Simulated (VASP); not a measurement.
# TiCo under strain, part 5 of 7

Aim: follow the pressure of TiCo through compression, expansion and shear. All runs use PBEsol. Left out of this account: 1 further run (self-consistent run: a reference on another mesh). The start is a computed cell from the Materials Project.

VASP 6.6.1; PBEsol, spin-polarised from a ferromagnetic start; plane waves and PAW (Ti_sv, Co).

Still holding for the runs below: The magnetic state follows from one typed start and may not be the lowest.

So far, pressure (GPa): step 2 (bands, cell as listed) -8.56; step 3 (cell volume +4.0 %) -13.8; step 4 (cell volume +8.0 %) -18.0; step 5 (bands, sheared, principal strains -1.3, -0.3, +1.6 %) -8.56.

## 6. Bands, volume times 0.96

The cell is compressed evenly, with fractional positions held.

INCAR

```
SYSTEM = TiCo
PREC = Accurate
ENCUT = 400
EDIFF = 1E-06
NELM = 100
ISMEAR = -1
SIGMA = 0.05
LREAL = .FALSE.
ALGO = Normal
GGA = PS
NBANDS = 25
ISPIN = 2
MAGMOM = 1 2
LASPH = .TRUE.
LMAXMIX = 4
LORBIT = 11
LWAVE = .FALSE.
LCHARG = .FALSE.
KPAR = 2
```

POSCAR

```
TiCo
1.0
    2.9457531915      0.0000000000      0.0000000000
    0.0000000000      2.9457531915      0.0000000000
    0.0000000000      0.0000000000      2.9457531915
Ti Co
1 1
Direct
    0.0000000000      0.0000000000      0.0000000000
    0.5000000000      0.5000000000      0.5000000000
```

KPOINTS

```
Automatic mesh
0
Gamma
13 13 13
0 0 0
```

KPOINTS_OPT

```
Line mode
16
Line-mode
Reciprocal
  0.00000000   0.00000000   0.00000000 GAMMA
  0.00000000   0.50000000   0.00000000 X

  0.00000000   0.50000000   0.00000000 X
  0.50000000   0.50000000   0.00000000 M

  0.50000000   0.50000000   0.00000000 M
  0.00000000   0.00000000   0.00000000 GAMMA

  0.00000000   0.00000000   0.00000000 GAMMA
  0.50000000   0.50000000   0.50000000 R

  0.50000000   0.50000000   0.50000000 R
  0.00000000   0.50000000   0.00000000 X

  0.50000000   0.50000000   0.00000000 M
  0.50000000   0.50000000   0.50000000 R
```

The projector-augmented-wave data sets are Ti_sv and Co (PBE family, release 64).

On the command line:

```
mpirun -np 2 vasp_std
```

The program printed:

```text
[... set-up lines as in an earlier step ...]
 entering main loop
       N       E                     dE             d eps       ncg     rms          rms(c)
DAV:   1     0.146513641993E+03    0.14651E+03   -0.78646E+03  8792   0.917E+02
DAV:   2    -0.992322517811E+01   -0.15644E+03   -0.14703E+03  8743   0.249E+02
DAV:   3    -0.188184303563E+02   -0.88952E+01   -0.87553E+01  9708   0.651E+01
DAV:   4    -0.190350782308E+02   -0.21665E+00   -0.21630E+00  9568   0.962E+00
DAV:   5    -0.190411926701E+02   -0.61144E-02   -0.61139E-02  9615   0.156E+00    0.168E+01
DAV:   6    -0.186733674138E+02    0.36783E+00   -0.11390E+01 10046   0.417E+01    0.130E+01
DAV:   7    -0.181821752850E+02    0.49119E+00   -0.16512E+01 10349   0.335E+01    0.148E+01
DAV:   8    -0.169103112042E+02    0.12719E+01   -0.62238E+00 10537   0.174E+01    0.230E+00
DAV:   9    -0.168982261378E+02    0.12085E-01   -0.20438E-01 12061   0.338E+00    0.176E+00
DAV:  10    -0.168971712794E+02    0.10549E-02   -0.26174E-02  9643   0.135E+00    0.972E-01
DAV:  11    -0.168957371247E+02    0.14342E-02   -0.97232E-03 10224   0.837E-01    0.361E-01
DAV:  12    -0.168969018657E+02   -0.11647E-02   -0.35963E-03 11294   0.449E-01    0.288E-01
DAV:  13    -0.168977796728E+02   -0.87781E-03   -0.20264E-03 12566   0.311E-01    0.283E-01
DAV:  14    -0.168970041890E+02    0.77548E-03   -0.13752E-03 11000   0.272E-01    0.306E-01
DAV:  15    -0.168994625811E+02   -0.24584E-02   -0.15054E-02  9465   0.872E-01    0.267E-01
DAV:  16    -0.168979309469E+02    0.15316E-02   -0.28417E-02 11020   0.126E+00    0.299E-01
DAV:  17    -0.168970403962E+02    0.89055E-03   -0.53165E-02  9542   0.185E+00    0.236E-01
DAV:  18    -0.168999026515E+02   -0.28623E-02   -0.29011E-02  9325   0.128E+00    0.710E-02
DAV:  19    -0.169001655350E+02   -0.26288E-03   -0.19780E-04  9042   0.735E-02    0.347E-02
DAV:  20    -0.169001444189E+02    0.21116E-04   -0.31579E-05 11726   0.471E-02    0.466E-02
DAV:  21    -0.169002012042E+02   -0.56785E-04   -0.16930E-04  9742   0.101E-01    0.140E-02
DAV:  22    -0.169002071792E+02   -0.59750E-05   -0.33546E-05 12389   0.412E-02    0.359E-03
DAV:  23    -0.169002076043E+02   -0.42506E-06   -0.31209E-06  7306   0.115E-02
   1 F= -.16900208E+02 E0= -.16891271E+02  d E =-.178725E-01  mag=     0.7384
 Start KPOINTS_OPT (optional k-point list driver)
k-point batch [1-84\96]
       N       E                     dE             ncg
DAV:   1     0.234972045024E+04   -0.44650E+05     8704
DAV:   2    -0.105127292317E+05   -0.12862E+05     8901
DAV:   3    -0.112884276211E+05   -0.77570E+03     9810
DAV:   4    -0.113057141901E+05   -0.17287E+02     9543
DAV:   5    -0.113061864880E+05   -0.47230E+00     9753
DAV:   6    -0.113062067646E+05   -0.20277E-01    11276
DAV:   7    -0.113062075112E+05   -0.74662E-03    10106
DAV:   8    -0.113062075475E+05   -0.36302E-04     8390
DAV:   9    -0.113062075480E+05   -0.51386E-06     5824
k-point batch [85-96\96]
       N       E                     dE             ncg
DAV:   1     0.457085807050E+05   -0.10571E+05     1232
DAV:   2     0.439048492831E+05   -0.18037E+04     1320
DAV:   3     0.438067073543E+05   -0.98142E+02     1423
DAV:   4     0.438050311589E+05   -0.16762E+01     1495
DAV:   5     0.438049922623E+05   -0.38897E-01     1466
DAV:   6     0.438049904616E+05   -0.18006E-02     1735
DAV:   7     0.438049904124E+05   -0.49215E-04     1443
DAV:   8     0.438049904099E+05   -0.25473E-05     1253
DAV:   9     0.438049904099E+05   -0.27067E-07      948
```

It took 64 s on 2 MPI ranks of Intel Xeon Platinum 8259CL at 2.50GHz (Skylake/Cascade Lake), shared host; peak memory 0.41 GiB.

Parts of OUTCAR (step 6):

```text
   ENCUT  =  400.0 eV  29.40 Ry    5.42 a.u.   4.80  4.80  4.80*2*pi/ulx,y,z

   NELECT =      21.0000    total number of electrons

 E-fermi :  10.2994

 spin component 1
 k-point     1 :       0.0000    0.0000    0.0000
  band No.  band energies     occupation
    ...
      6       6.0144      1.00000
      7       6.0144      1.00000
      8       8.4591      1.00000
      9       8.4591      1.00000
     10       8.4591      1.00000
     11      10.8704      0.00001
     12      10.8704      0.00001
     13      13.1387      0.00000
     14      13.1387      0.00000
     15      13.1387      0.00000
    ...

 k-point     2 :       0.0769    0.0000    0.0000
  band No.  band energies     occupation
    ...
      6       6.0650      1.00000
      7       6.0716      1.00000
      8       8.4501      1.00000
      9       8.4501      1.00000
     10       8.4795      1.00000
     11      10.8128      0.00003
     12      10.8940      0.00001
     13      12.9671      0.00000
     14      12.9671      0.00000
     15      13.1129      0.00000
    ...

  Total       -0.3328811     -0.3328811     -0.3328811     -0.0000000      0.0000000      0.0000000
  in kB      -20.8646251    -20.8646251    -20.8646251     -0.0000000      0.0000000      0.0000000
  external PRESSURE =     -20.8646251 kB  Pullay stress =       0.0000000 kB

 POSITION                                       TOTAL-FORCE (eV/Angst)
 -----------------------------------------------------------------------------------
      0.00000      0.00000      0.00000         0.000000      0.000000      0.000000
      1.47288      1.47288      1.47288         0.000000      0.000000      0.000000
 -----------------------------------------------------------------------------------
    total drift:                               -0.000000      0.000000     -0.000000

  FREE ENERGIE OF THE ION-ELECTRON SYSTEM (eV)
  ---------------------------------------------------
  free  energy   TOTEN  =       -16.9002076043 eV

  energy  without entropy=      -16.8823351044  energy(sigma->0) =      -16.89127135

 magnetization (x)
# of ion       s       p       d       tot
------------------------------------------
    1       -0.002  -0.008   0.014   0.004
    2        0.026  -0.000   0.729   0.755
--------------------------------------------------
tot          0.024  -0.008   0.743   0.759

[... 4 parts as in an earlier step ...]

[... 17 further parts left out ...]
```

Numbers from this step:

* SCF cycles: 23
* irreducible k-points: 84
* symmetry operations: 48
* free energy (TOTEN): -16.90 eV
* energy at zero smearing: -16.89 eV
* Fermi energy: 10.30 eV
* pressure: -2.086 GPa
* moment of the cell, from the last line of the log: 0.7384 μB

Spin moment in the PAW sphere by atom:

| atom | spin moment in the PAW sphere (μB) |
| --- | --- |
| Ti1 | 0.004 |
| Co2 | 0.755 |

Spin up. The electronic bands at the labelled points (eV, zero at the Fermi level; # counts the bands kept):

| point | #4 | #5 | #6 | #7 | #8 | #9 | #10 | #11 |
| --- | --- | --- | --- | --- | --- | --- | --- | --- |
| Γ | -1.84 | -1.84 | -1.84 | 0.57 | 0.57 | 2.84 | 2.84 | 2.84 |
| 0.47 of the way | -1.90 | -1.90 | -1.68 | 0.07 | 0.65 | 1.71 | 1.71 | 2.63 |
| X | -1.94 | -1.94 | -1.45 | -0.81 | -0.39 | 0.67 | 0.67 | 2.35 |
| 0.47 of the way | -2.34 | -2.20 | -1.51 | -0.73 | 0.30 | 1.20 | 1.69 | 2.49 |
| M | -2.78 | -1.30 | -0.62 | 0.68 | 0.68 | 1.18 | 2.63 | 2.63 |
| 0.47 of the way | -2.36 | -2.13 | -1.84 | 0.26 | 0.69 | 0.69 | 1.55 | 2.68 |
| Γ | -1.84 | -1.84 | -1.84 | 0.57 | 0.57 | 2.84 | 2.84 | 2.84 |
| 0.53 of the way | -2.69 | -2.57 | -2.57 | 0.42 | 0.42 | 1.66 | 1.66 | 2.26 |
| R | -2.22 | -2.22 | -2.22 | -1.27 | -1.27 | 3.35 | 3.35 | 7.25 |
| 0.47 of the way | -2.71 | -2.45 | -1.52 | -0.84 | 0.02 | 1.45 | 2.55 | 4.24 |
| X | -1.94 | -1.94 | -1.45 | -0.81 | -0.39 | 0.67 | 0.67 | 2.35 |
| jump to M | -2.78 | -1.30 | -0.62 | 0.68 | 0.68 | 1.18 | 2.63 | 2.63 |
| 0.47 of the way | -2.85 | -1.28 | -0.99 | -0.99 | -0.69 | 1.88 | 3.30 | 5.06 |
| R | -2.22 | -2.22 | -2.22 | -1.27 | -1.27 | 3.35 | 3.35 | 7.25 |

Of the projections kept (Ti, Co), the largest for each band there; the rest of the weight can lie on other orbitals:

| point | #4 | #5 | #6 | #7 | #8 | #9 | #10 | #11 |
| --- | --- | --- | --- | --- | --- | --- | --- | --- |
| Γ | Co 0.90 | Co 0.90 | Co 0.90 | Ti 0.62 | Ti 0.62 | Ti 0.88 | Ti 0.88 | Ti 0.88 |
| X | Co 0.98 | Co 0.98 | Co 1.00 | Ti 1.00 | Co 0.95 | Ti 0.93 | Ti 0.93 | Ti 1.00 |
| M | Co 0.80 | Co 1.00 | Co 0.77 | Co 0.60 | Co 0.60 | Ti 0.66 | Ti 0.74 | Ti 0.74 |
| Γ | Co 0.90 | Co 0.90 | Co 0.90 | Ti 0.62 | Ti 0.62 | Ti 0.88 | Ti 0.88 | Ti 0.88 |
| R | Ti 0.75 | Ti 0.75 | Ti 0.75 | Co 1.00 | Co 1.00 | Ti 1.00 | Ti 1.00 | Co 1.00 |
| X | Co 0.98 | Co 0.98 | Co 1.00 | Ti 1.00 | Co 0.95 | Ti 0.93 | Ti 0.93 | Ti 1.00 |

Spin down. The electronic bands at the labelled points (eV, zero at the Fermi level; # counts the bands kept):

| point | #3 | #4 | #5 | #6 | #7 | #8 | #9 | #10 |
| --- | --- | --- | --- | --- | --- | --- | --- | --- |
| Γ | -3.78 | -1.37 | -1.37 | -1.37 | 1.02 | 1.02 | 2.94 | 2.94 |
| 0.47 of the way | -3.27 | -1.42 | -1.42 | -1.18 | 0.41 | 1.15 | 1.78 | 1.78 |
| X | -2.13 | -1.44 | -1.44 | -0.90 | -0.86 | 0.51 | 0.70 | 0.70 |
| 0.47 of the way | -1.90 | -1.90 | -1.78 | -1.33 | 0.12 | 0.41 | 1.46 | 1.84 |
| M | -2.40 | -2.40 | -0.17 | 0.19 | 0.70 | 0.70 | 1.36 | 2.81 |
| 0.47 of the way | -2.42 | -1.94 | -1.62 | -1.35 | 0.65 | 0.76 | 1.11 | 1.61 |
| Γ | -3.78 | -1.37 | -1.37 | -1.37 | 1.02 | 1.02 | 2.94 | 2.94 |
| 0.53 of the way | -2.37 | -2.32 | -2.16 | -2.16 | 0.88 | 0.88 | 1.76 | 1.76 |
| R | -2.38 | -2.19 | -2.19 | -2.19 | -0.14 | -0.14 | 3.33 | 3.33 |
| 0.47 of the way | -2.35 | -2.33 | -2.00 | -1.47 | 0.10 | 0.53 | 1.52 | 2.65 |
| X | -2.13 | -1.44 | -1.44 | -0.90 | -0.86 | 0.51 | 0.70 | 0.70 |
| jump to M | -2.40 | -2.40 | -0.17 | 0.19 | 0.70 | 0.70 | 1.36 | 2.81 |
| 0.47 of the way | -2.49 | -2.49 | -0.90 | -0.90 | -0.15 | 0.18 | 1.98 | 3.29 |
| R | -2.38 | -2.19 | -2.19 | -2.19 | -0.14 | -0.14 | 3.33 | 3.33 |

Of the projections kept (Ti, Co), the largest for each band there; the rest of the weight can lie on other orbitals:

| point | #3 | #4 | #5 | #6 | #7 | #8 | #9 | #10 |
| --- | --- | --- | --- | --- | --- | --- | --- | --- |
| Γ | Co 0.65 | Co 0.88 | Co 0.88 | Co 0.88 | Ti 0.54 | Ti 0.54 | Ti 0.85 | Ti 0.85 |
| X | Co 1.00 | Co 0.98 | Co 0.98 | Co 1.00 | Ti 1.00 | Co 0.96 | Ti 0.93 | Ti 0.93 |
| M | Co 0.77 | Co 0.77 | Co 1.00 | Co 0.81 | Co 0.60 | Co 0.60 | Ti 0.64 | Ti 0.70 |
| Γ | Co 0.65 | Co 0.88 | Co 0.88 | Co 0.88 | Ti 0.54 | Ti 0.54 | Ti 0.85 | Ti 0.85 |
| R | Co 0.93 | Ti 0.75 | Ti 0.75 | Ti 0.75 | Co 1.00 | Co 1.00 | Ti 1.00 | Ti 1.00 |
| X | Co 1.00 | Co 0.98 | Co 0.98 | Co 1.00 | Ti 1.00 | Co 0.96 | Ti 0.93 | Ti 0.93 |

 The pressure is -2.09 GPa.

For the pressure, step 2 gave -8.56 GPa; this run, with cell volume -4.0 %, gives -2.09 GPa.

(Continued in part 6 of 7.)

[Lines on the potential files, build, host, timing and source positions are cut from VASP's logs without a mark.]

[Logs are printed without paths, hosts, clocks, repeated set-up lines and the standing remarks that a program may print on its own settings, such as how far it seeks lower states.]

[Hosts, paths, dates, database ids (printed as entryN), source tags and the programs' standing remarks are cut or masked in the printed files.]

[A measured line is paired with the nearest computed mode of its activity, which favours agreement.]

[In band tables of VASP the shares of atoms and orbitals are scaled to a sum of 1 inside the atoms' spheres.]
